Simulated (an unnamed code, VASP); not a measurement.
This is a calculation of KRuN for the unnamed code.

input.yaml

```yaml
crystal:
  lattice:
    - [2.8220340856, -1.6344879302, 0.0]
    - [2.8220340856, 1.6344879302, 0.0]
    - [-1.8788273281, 0.0, 5.565287017]
  atoms:
    - { symbol: Ru, position: [0.422942, 0.422942, 0.545488] }
    - { symbol: K, position: [0.927712, 0.927712, 0.059183] }
    - { symbol: "N", position: [0.731345, 0.731345, 0.468328] }
hamiltonian:
  xc: pbe
  pseudopotentials: { kind: paw }
kpoints:
  mp_grid: { grid: [9, 9, 5] }
scf:
  occupations: { method: fermi_dirac, width: 0.05 }
output:
  forces: true
  stress: true
  eigenvalues: true
```

Potentials or basis: unnamed-code PAW.

The run is started by

```bash
$ dft run input.yaml --threads 2 --pin off --max-ram 5120MiB --backend cpu --events-out ev --progress --plain --runs-dir out
```

**Question.** Set up the same calculation for VASP 6.6.1. Potentials there: VASP PAW PBE potentials, release 64 (Ru_pv, K_sv, N).

**Answer.** As run (the cutoff follows the program's own potentials):

The input INCAR:

```
SYSTEM = KRuN
PREC = Accurate ; ENCUT = 520
EDIFF = 1E-7 ; ISMEAR = -1
SIGMA = 0.05 ; LREAL = .False.
LASPH = .True. ; NELM = 80
ALGO = Normal ; ISIF = 2
LWAVE = .False. ; LCHARG = .False.
GGA = PE ; NBANDS = 21
```

File KPOINTS:

```
regular mesh
0
Gamma
  9 9 5
  0 0 0
```

Contents of POSCAR:

```
KRuN
1.0
    2.8220340856     -1.6344879302      0.0000000000
    2.8220340856      1.6344879302      0.0000000000
   -1.8788273281      0.0000000000      5.5652870170
Ru K N
1 1 1
Direct
    0.4229420000      0.4229420000      0.5454880000
    0.9277120000      0.9277120000      0.0591830000
    0.7313450000      0.7313450000      0.4683280000
```

Potentials or basis: VASP PAW PBE potentials, release 64 (Ru_pv, K_sv, N).

The run is started by

```bash
$ cat potpaw_PBE.64/Ru_pv/POTCAR potpaw_PBE.64/K_sv/POTCAR potpaw_PBE.64/N/POTCAR > POTCAR
$ mpirun -np 1 vasp_std > vasp.out
```

Both were run:

|  | VASP | unnamed code | unnamed code less VASP |
| --- | --- | --- | --- |
| gap on the k mesh at the Fermi level (eV) | 0.61 | 0.61 | -0.001 |
| least direct gap on the mesh (eV) | 1.27 | 1.27 | -0.005 |
| pressure (GPa) | 1.3 | 1.2 | -0.17 |
| largest component of the traceless stress (GPa) | 0.20 | 0.15 | -0.056 |
| rms of the force components (eV/Å) | 0.018 | 0.016 | -0.0019 |

Atom by atom the forces differ by 0.005 eV/Å (rms over components). The two sets of potentials don't hold the same shells in valence.

Caveats: an odd mesh through Γ misses points on the zone boundary, where band edges often lie (VASP); odd divisions of the mesh miss points on the zone boundary, where band edges often lie, so the gap on the mesh can be too wide (unnamed code).

Time and hardware:

- unnamed code: 4.7 s of wall time on 2 threads of an Arm Neoverse V1, started by `dft run input.yaml --threads 2 --pin off --max-ram 5120MiB --backend cpu --events-out ev --progress --plain --runs-dir out`.

Each time is that of a single run on a shared host, so it is rough. A time includes anything else that the run computed. The unnamed code was a development build. These times show the scale of the cost.
